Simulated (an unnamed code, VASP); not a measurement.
# SiNi in two plane-wave programs, part 2 of 3

Aim: how closely do two programs agree when they are given the same cell, functional and k mesh?

VASP 6.6.1 and the unnamed code.

So far. Step 2 (unnamed code: single point, PBEsol): The run ends at a pressure of 0.20 GPa, with forces up to 0.062 eV/Å.

### 3. VASP: single point, PBEsol

Level of this step: PBEsol, spin-polarised from an antiferromagnetic start; plane waves and PAW (Ni, Si) (VASP).

The same cell, functional, mesh and smearing now go to VASP, with its own data sets and cutoff.

Lines of VASP's logs that name or quote its potential files are left out.

Contents of INCAR:

```
SYSTEM = SiNi
PREC = Accurate
ENCUT = 400
EDIFF = 1E-05
NELM = 100
ISMEAR = 0
SIGMA = 0.05
LREAL = .FALSE.
ALGO = Normal
GGA = PS
NBANDS = 22
ISPIN = 2
MAGMOM = 1 -1 0 0
LASPH = .TRUE.
LMAXMIX = 4
LORBIT = 11
LWAVE = .FALSE.
LCHARG = .FALSE.
KPAR = 8
```

Contents of POSCAR:

```
SiNi
1.0
    2.9427706600      0.0000000000      0.0000000000
    0.0000000000      3.2803255400      0.0000000000
    0.0000000000      0.0000000000      4.6774467600
Ni Si
2 2
Direct
    0.5000000000      0.5000000000      0.3424955900
    0.0000000000      0.0000000000      0.6575044100
    0.5000000000      0.5000000000      0.8431431600
    0.0000000000      0.0000000000      0.1568568400
```

Contents of KPOINTS:

```
Automatic mesh
0
Gamma
8 6 6
0 0 0
```

The projector-augmented-wave data sets are Ni and Si (PBE family, release 64).

Command:

```console
$ mpirun -np 8 vasp_std
```

Numbers of over 12 decimals in the logs are rounded to 6 here.

The program printed:

```text
[banner, memory and clock lines left out]
running    8 mpi-ranks, on    1 nodes
 distrk:  each k-point on    1 cores,    8 groups
 distr:  one band on    1 cores,    1 groups

 POSCAR found type information on POSCAR NiSi
 POSCAR found :  2 types and       4 ions
|                                                                             |
|           W    W    AA    RRRRR   N    N  II  N    N   GGGG   !!!           |
|           W    W   A  A   R    R  NN   N  II  NN   N  G    G  !!!           |
|           W    W  A    A  R    R  N N  N  II  N N  N  G       !!!           |
|           W WW W  AAAAAA  RRRRR   N  N N  II  N  N N  G  GGG   !            |
|           WW  WW  A    A  R   R   N   NN  II  N   NN  G    G                |
|           W    W  A    A  R    R  N    N  II  N    N   GGGG   !!!           |
|                                                                             |
|     For optimal performance we recommend to set                             |
|       NCORE = 2 up to number-of-cores-per-socket                            |
|     NCORE specifies how many cores store one orbital (NPAR=cpu/NCORE).      |
|     This setting can greatly improve the performance of VASP for DFT.       |
|     The default, NCORE=1 might be grossly inefficient on modern             |
|     multi-core architectures or massively parallel machines. Do your        |
|     Unfortunately you need to use the default for GW and RPA                |
|     calculations (for HF NCORE is supported but not extensively tested      |
|     yet).                                                                   |
|                                                                             |

|                                                                             |
|               ----> ADVICE to this user running VASP <----                  |
|                                                                             |
|     You enforced a specific xc type in the INCAR file but a different       |
|     [... a line on the potential file left out ...]
|     I HOPE YOU KNOW WHAT YOU ARE DOING!                                     |
|                                                                             |

 LDA part: xc-table for (Slater+PW92), standard interpolation
 POSCAR, INCAR and KPOINTS ok, starting setup
 FFT: planning ... GRIDC
 FFT: planning ... GRID_SOFT
 FFT: planning ... GRID
 WAVECAR not read
 entering main loop
       N       E                     dE             d eps       ncg     rms          rms(c)
DAV:   1     0.123153403347E+03    0.12315E+03   -0.10390E+04  7048   0.124E+03
DAV:   2    -0.229610192133E+02   -0.14611E+03   -0.13765E+03  7172   0.259E+02
DAV:   3    -0.294861980678E+02   -0.65252E+01   -0.63731E+01  8498   0.654E+01
DAV:   4    -0.296304333084E+02   -0.14424E+00   -0.14407E+00  8052   0.904E+00
DAV:   5    -0.296348774748E+02   -0.44442E-02   -0.44437E-02  8624   0.166E+00    0.217E+01
DAV:   6    -0.351080535721E+02   -0.54732E+01   -0.63991E+01  8278   0.152E+02    0.276E+01
DAV:   7    -0.260063737243E+02    0.91017E+01   -0.22614E+01  8124   0.956E+01    0.431E+00
DAV:   8    -0.260096262561E+02   -0.32525E-02   -0.21240E+00 10672   0.158E+01    0.262E+00
DAV:   9    -0.259600047307E+02    0.49622E-01   -0.22402E-01  9252   0.713E+00    0.544E-01
DAV:  10    -0.259598027518E+02    0.20198E-03   -0.11600E-02  9016   0.195E+00    0.344E-01
DAV:  11    -0.259591863435E+02    0.61641E-03   -0.10873E-03 10742   0.407E-01    0.184E-01
DAV:  12    -0.259591009983E+02    0.85345E-04   -0.22048E-04 10742   0.241E-01    0.657E-02
DAV:  13    -0.259590978661E+02    0.31322E-05   -0.30418E-05  7032   0.701E-02
   1 F= -.25959098E+02 E0= -.25957618E+02  d E =-.295936E-02  mag=    -0.0000
```

OUTCAR, selected parts (step 3):

```text
ion  position               nearest neighbor table
   1  0.500  0.500  0.342-   3 2.34   3 2.34   4 2.37   4 2.37   4 2.37   4 2.37   2 2.65   2 2.65
                             2 2.65   2 2.65
   2  0.000  0.000  0.658-   4 2.34   4 2.34   3 2.37   3 2.37   3 2.37   3 2.37   1 2.65   1 2.65
                             1 2.65   1 2.65
   3  0.500  0.500  0.843-   1 2.34   1 2.34   2 2.37   2 2.37   2 2.37   2 2.37   4 2.65   4 2.65
                             4 2.65   4 2.65
   4  0.000  0.000  0.157-   2 2.34   2 2.34   1 2.37   1 2.37   1 2.37   1 2.37   3 2.65   3 2.65
                             3 2.65   3 2.65

  LATTYP: Found a simple orthorhombic cell.
 ALAT       =     2.9427706600
 B/A-ratio  =     1.1147064855
 C/A-ratio  =     1.5894703667

 Subroutine GETGRP returns: Found  8 space group operations
 (whereof  4 operations were pure point group operations)

The static configuration has the point symmetry C_2v.
 The point group associated with its full space group is D_2h.

 Found     80 irreducible k-points:

   k-points           NKPTS =     80   k-points in BZ     NKDIM =     80   number of bands    NBANDS=     22

   dimension x,y,z NGX =    20 NGY =   24 NGZ =   32
   dimension x,y,z NGXF=    40 NGYF=   48 NGZF=   64

   ENCUT  =  400.0 eV  29.40 Ry    5.42 a.u.   4.80  5.35  7.63*2*pi/ulx,y,z

   NELECT =      28.0000    total number of electrons

 k-points in reciprocal lattice and weights: Automatic mesh
   0.00000000  0.00000000  0.00000000       0.003
   0.12500000  0.00000000  0.00000000       0.007
   0.25000000  0.00000000  0.00000000       0.007
   0.37500000  0.00000000  0.00000000       0.007
   0.50000000  0.00000000  0.00000000       0.003
   0.00000000  0.16666667  0.00000000       0.007
   0.12500000  0.16666667  0.00000000       0.014
   0.25000000  0.16666667  0.00000000       0.014
   0.37500000  0.16666667  0.00000000       0.014
[...]
0.37500000  0.50000000  0.50000000       0.007
   0.50000000  0.50000000  0.50000000       0.003

 average (electrostatic) potential at core
       1 -80.2875       2 -80.2875       3 -78.1350       4 -78.1350

 E-fermi :  11.6870

 spin component 1
 k-point     1 :       0.0000    0.0000    0.0000
  band No.  band energies     occupation
    ...
     10       8.9220      1.00000
     11       9.2990      1.00000
     12       9.5890      1.00000
     13       9.6220      1.00000
     14      10.2863      1.00000
     15      12.9042      0.00000
     16      14.3955      0.00000
     17      16.8473      0.00000
     18      17.2126      0.00000
     19      18.9483      0.00000
    ...

 k-point     2 :       0.1250    0.0000    0.0000
  band No.  band energies     occupation
    ...
     11       9.1676      1.00000
     12       9.3886      1.00000
     13       9.5876      1.00000
     14      11.0340      1.00000
     15      11.5425      0.99998
     16      14.5897      0.00000
     17      17.0596      0.00000
     18      17.4855      0.00000
     19      18.1773      0.00000
     20      19.6817      0.00000
    ...

 k-point     3 :       0.2500    0.0000    0.0000
  band No.  band energies     occupation
    ...
     10       8.6450      1.00000
     11       9.2155      1.00000
     12       9.3170      1.00000
     13       9.7552      1.00000
     14      10.5106      1.00000
     15      12.1841      0.00000
     16      15.0660      0.00000
     17      15.3810      0.00000
     18      16.2270      0.00000
     19      17.5060      0.00000
    ...

 k-point     4 :       0.3750    0.0000    0.0000
  band No.  band energies     occupation
    ...
     10       8.9481      1.00000
     11       8.9782      1.00000
     12       9.2551      1.00000
     13       9.9560      1.00000
     14      10.2042      1.00000
     15      13.5286      0.00000
     16      13.8980      0.00000
     17      14.1526      0.00000
     18      16.2939      0.00000
     19      16.8305      0.00000
    ...

 k-point     5 :       0.5000    0.0000    0.0000
  band No.  band energies     occupation
    ...
     10       9.0011      1.00000
     11       9.0343      1.00000
     12       9.0344      1.00000
     13      10.0422      1.00000
     14      10.0423      1.00000
     15      13.4241      0.00000
     16      13.4241      0.00000
     17      15.1084      0.00000
     18      15.1085      0.00000
     19      17.7160      0.00000
    ...

 k-point     6 :       0.0000    0.1667    0.0000
  band No.  band energies     occupation
    ...
     10       9.1697      1.00000
     11       9.3504      1.00000
     12       9.4131      1.00000
     13       9.5455      1.00000
     14       9.8658      1.00000
     15      13.4965      0.00000
     16      15.2540      0.00000
     17      15.5062      0.00000
     18      17.4712      0.00000
     19      17.6743      0.00000
    ...

  Total        0.0724757      0.1514826      0.2628052      0.0000000      0.0000000      0.0000000
  in kB        2.5717027      5.3751555      9.3252901      0.0000000      0.0000000      0.0000000
  external PRESSURE =       5.7573828 kB  Pullay stress =       0.0000000 kB

  energy-cutoff  :      400.00
  volume of cell :       45.15
      direct lattice vectors                 reciprocal lattice vectors
     2.942770660  0.000000000  0.000000000     0.339815812  0.000000000  0.000000000
     0.000000000  3.280325540  0.000000000     0.000000000  0.304847793  0.000000000
     0.000000000  0.000000000  4.677446760     0.000000000  0.000000000  0.213791851

 POSITION                                       TOTAL-FORCE (eV/Angst)
 -----------------------------------------------------------------------------------
      1.47139      1.64016      1.60200         0.000000      0.000000      0.071098
      0.00000      0.00000      3.07544         0.000000      0.000000     -0.071098
      1.47139      1.64016      3.94376         0.000000      0.000000     -0.062300
      0.00000      0.00000      0.73369         0.000000      0.000000      0.062300
 -----------------------------------------------------------------------------------
    total drift:                               -0.000000      0.000000      0.000000

  FREE ENERGIE OF THE ION-ELECTRON SYSTEM (eV)
  ---------------------------------------------------
  free  energy   TOTEN  =       -25.9590978661 eV

  energy  without entropy=      -25.9561385080  energy(sigma->0) =      -25.95761819

 total charge
# of ion       s       p       d       tot
------------------------------------------
    1        0.489   0.630   8.481   9.600
    2        0.489   0.630   8.481   9.600
    3        0.748   0.867   0.000   1.615
    4        0.748   0.867   0.000   1.615
--------------------------------------------------
tot          2.475   2.994  16.963  22.432

 magnetization (x)
# of ion       s       p       d       tot
------------------------------------------
    1        0.000   0.000   0.000   0.000
    2       -0.000  -0.000  -0.000  -0.000
    3       -0.000  -0.000   0.000  -0.000
    4        0.000   0.000   0.000   0.000
--------------------------------------------------
tot          0.000   0.000   0.000   0.000

[... 1 further part left out ...]
```

The k-mesh is coarse for a metal.

The run ends at a pressure of 0.58 GPa, with forces up to 0.071 eV/Å.

### 4. Comparison

Known differences besides the PAW data sets themselves: the data sets hold 44 valence electrons in the unnamed code (default PAW (the set named soft_2) files) and 28 in VASP; the cutoff is 420 eV in the unnamed code and 400 eV in VASP; the unnamed code makes its cores anew for this functional, VASP keeps those of its PBE data sets. Total energies have different zeros and are not compared.

Both answers:

```tsv
quantity	unnamed code	VASP	difference
pressure (GPa)	0.20	0.58	-0.38
```

Forces (eV/Å; atoms numbered as in POSCAR):

```tsv
atom	unnamed code x, y, z	VASP x, y, z
Ni1	0.000, 0.000, 0.060	0.000, 0.000, 0.071
Ni2	0.000, 0.000, -0.060	0.000, 0.000, -0.071
Si3	0.000, 0.000, -0.062	0.000, 0.000, -0.062
Si4	0.000, 0.000, 0.062	0.000, 0.000, 0.062
```

The forces differ by 4.7 meV/Å r.m.s., which is 12.2 % of the r.m.s. force of 0.04 eV/Å (both taken over all components). The unnamed code's pressure holds a Pulay correction of 0.05 GPa; VASP's holds none.

### 5. VASP: relaxation, PBEsol

This run makes the geometry at which the two programs are then compared. The cell compared in this pair holds 44.52 Å³, against 45.15 Å³ for the pair before.

INCAR, as its differences from that of step 3:

```diff
@@ -2,4 +2,4 @@
 PREC = Accurate
-ENCUT = 400
-EDIFF = 1E-05
+ENCUT = 450
+EDIFF = 1E-06
 NELM = 100
@@ -19 +19,5 @@
 KPAR = 8
+IBRION = 2
+NSW = 30
+ISIF = 4
+EDIFFG = -0.01
```

Contents of POSCAR:

```
SiNi
1.0
    2.9263010148      0.0000000000      0.0000000000
    0.0000000000      3.2678060352      0.0000000000
    0.0000000000      0.0000000000      4.6561489617
Ni Si
2 2
Direct
    0.5000000000      0.5000000000      0.3430110135
    0.0000000000      0.0000000000      0.6569889865
    0.5000000000      0.5000000000      0.8419820028
    0.0000000000      0.0000000000      0.1580179972
```

Contents of KPOINTS:

```
Automatic mesh
0
Gamma
12 10 8
0 0 0
```

Command:

```console
$ mpirun -np 8 vasp_std
```

The program printed:

```text
[banner, memory and clock lines left out]
running    8 mpi-ranks, on    1 nodes
[...]
[... a notice as in an earlier step ...]

 [... a notice as in an earlier step ...]

 LDA part: xc-table for (Slater+PW92), standard interpolation
 POSCAR, INCAR and KPOINTS ok, starting setup
[...]
entering main loop
       N       E                     dE             d eps       ncg     rms          rms(c)
DAV:   1     0.132222637300E+03    0.13222E+03   -0.11226E+04 18520   0.136E+03
DAV:   2    -0.221633198215E+02   -0.15439E+03   -0.14549E+03 18774   0.272E+02
DAV:   3    -0.294754605127E+02   -0.73121E+01   -0.71344E+01 22268   0.707E+01
DAV:   4    -0.296367381183E+02   -0.16128E+00   -0.16108E+00 21186   0.966E+00
[...]
DAV:  14    -0.259580780964E+02    0.24277E-05   -0.23082E-06 15996   0.241E-02    0.119E-02
DAV:  15    -0.259580768414E+02    0.12550E-05   -0.20243E-06 14572   0.153E-02    0.304E-03
DAV:  16    -0.259580767604E+02    0.81043E-07   -0.76109E-07 10892   0.778E-03
   1 F= -.25958077E+02 E0= -.25957617E+02  d E =-.259581E+02  mag=    -0.0000
[...]
N       E                     dE             d eps       ncg     rms          rms(c)
DAV:   1    -0.259591998713E+02   -0.11230E-02   -0.53671E-02 20232   0.149E+00    0.184E-01
DAV:   2    -0.259586985299E+02    0.50134E-03   -0.14280E-03 26666   0.458E-01    0.103E-01
DAV:   3    -0.259584501383E+02    0.24839E-03   -0.34448E-04 27216   0.247E-01    0.320E-02
DAV:   4    -0.259584414240E+02    0.87144E-05   -0.94478E-05 24664   0.157E-01    0.148E-02
DAV:   5    -0.259584391864E+02    0.22376E-05   -0.13165E-05 23318   0.594E-02    0.616E-03
DAV:   6    -0.259584390183E+02    0.16805E-06   -0.94252E-07 10984   0.119E-02
   2 F= -.25958439E+02 E0= -.25957973E+02  d E =-.362258E-03  mag=    -0.0000
 trial-energy change:   -0.000362  1 .order   -0.000366   -0.000693   -0.000040
 step:   1.0638(harm=  1.0613)  dis= 0.00197  next Energy=   -25.958440 (dE=-0.364E-03)
 reached required accuracy - stopping structural energy minimisation
```

Hardware: 8 MPI ranks of Intel Xeon 6975P-C (Granite Rapids), shared host.

OUTCAR, selected parts (step 5):

```text
  Total        0.7990225      0.8592162      0.8109879      0.0000000      0.0000000      0.0000000
  in kB       28.7519608     30.9179639     29.1825222      0.0000000      0.0000000      0.0000000
  external PRESSURE =      29.6174823 kB  Pullay stress =       0.0000000 kB

 POSITION                                       TOTAL-FORCE (eV/Angst)
 -----------------------------------------------------------------------------------
      1.46102      1.63328      1.60190         0.000000      0.000000      0.005836
      0.00000      0.00000      3.06279         0.000000      0.000000     -0.005836
      1.46102      1.63328      3.92901         0.000000      0.000000      0.006744
      0.00000      0.00000      0.73568         0.000000      0.000000     -0.006744
 -----------------------------------------------------------------------------------
    total drift:                               -0.000000     -0.000000      0.000000

  FREE ENERGIE OF THE ION-ELECTRON SYSTEM (eV)
  ---------------------------------------------------
  free  energy   TOTEN  =       -25.9584390183 eV

  energy  without entropy=      -25.9575079612  energy(sigma->0) =      -25.95797349

 reached required accuracy - stopping structural energy minimisation

 magnetization (x)
# of ion       s       p       d       tot
------------------------------------------
    1        0.000   0.000   0.000   0.000
    2       -0.000  -0.000  -0.000  -0.000
    3       -0.000   0.000   0.000  -0.000
    4        0.000  -0.000   0.000   0.000
--------------------------------------------------
tot          0.000   0.000   0.000   0.000

[... 3 further parts left out ...]
[key lines of the parts left out:]
E-fermi :  11.8167
```

### 6. The unnamed code: single point, PBEsol

The same cell, functional, mesh and smearing now go to the unnamed code, which takes its cutoff from its data sets.

The structure compared here is the end of the VASP relaxation.

Contents of input.yaml:

```yaml
crystal:
  lattice:
    - [2.92204937, 0.0, 0.0]
    - [0.0, 3.26656981, 0.0]
    - [0.0, 0.0, 4.66468843]
  atoms:
    - { symbol: Ni, position: [0.5, 0.5, 0.34340904], spin: 1.0 }
    - { symbol: Ni, position: [0.0, 0.0, 0.65659096], spin: -1.0 }
    - { symbol: Si, position: [0.5, 0.5, 0.84228848] }
    - { symbol: Si, position: [0.0, 0.0, 0.15771152] }
hamiltonian:
  xc: pbesol
  pseudopotentials: { kind: paw }
magnetization:
  spin_polarized: true
kpoints:
  mp_grid: { grid: [12, 10, 8] }
scf:
  occupations: { method: gaussian, width: 0.05 }
  n_extra_bands: 8
output:
  forces: true
  stress: true
  eigenvalues: true
```

Command:

```console
$ dft run input.yaml --threads 2 --pin off --max-ram 4608MiB --backend cpu --events-out ev --progress --plain --runs-dir out
```

The program printed:

```text
[...]
Crystal: 4 atoms, lattice volume = 44.525 Å³
Basis set: ecut = 420 eV, 881 PW (Γ), exchange–correlation on 40×48×64 points (8 copies of the dense FFT grid, shifted against one another)
Bands: 30, of which v1, the nominal top of the filled ones, is band 22 counted from 1 (21 counted from 0)
Symmetry: 4 space group operations
[...]
k-point 1 ↑: bands = [... 18 lower, 14.0715, 14.4202, 14.7492, 15.3677, 18.0146, 19.2305, 21.1665, 22.1392, ... 4 higher]
  k-point 2 ↑: bands = [... 18 lower, 13.9445, 14.4033, 15.7589, 16.0066, 18.4847, 19.1074, 20.0845, 22.0527, ... 4 higher]
  k-point 209 ↓: bands = [... 18 lower, 14.3262, 14.3263, 14.9736, 14.9737, 16.0952, 16.0952, 17.6023, 17.6023, ... 4 higher]
[key lines of the parts left out:]
SCF converged after 12 iterations
Magnetization: -0.0000 μB (22.0000 up, 22.0000 down)
Free energy (F): -12855.112521 eV
Fermi energy:    16.474404 eV
P = ⅓ Tr σ = 2.8033 GPa (28.033 kbar)
```

Elapsed: 2.8 min, on 2 threads of Arm Neoverse N1, shared host; peak memory 0.81 GiB.

The run ends at a pressure of 2.80 GPa, with forces up to 0.0080 eV/Å.

### 7. Differences

What differs besides the data sets and the points named for the pairs above, as far as they apply: the cutoff is 420 eV in the unnamed code and 450 eV in VASP. Total energies have different zeros and are not compared.

Both answers:

```tsv
quantity	unnamed code	VASP	difference
pressure (GPa)	2.80	2.96	-0.16
```

At this near-relaxed geometry the largest component of a force difference is 11 meV/Å. The unnamed code's pressure holds a Pulay correction of 0.06 GPa; VASP's holds none.

(Part 2 of 3 ends here.)

[Lines on the potential files, build, host, timing and source positions are cut from VASP's logs without a mark.]

[Logs are printed without paths, hosts, clocks, repeated set-up lines and the standing remarks that a program may print on its own settings, such as how far it seeks lower states.]

[Hosts, paths, dates, database ids (printed as entryN), source tags and the programs' standing remarks are cut or masked in the printed files.]
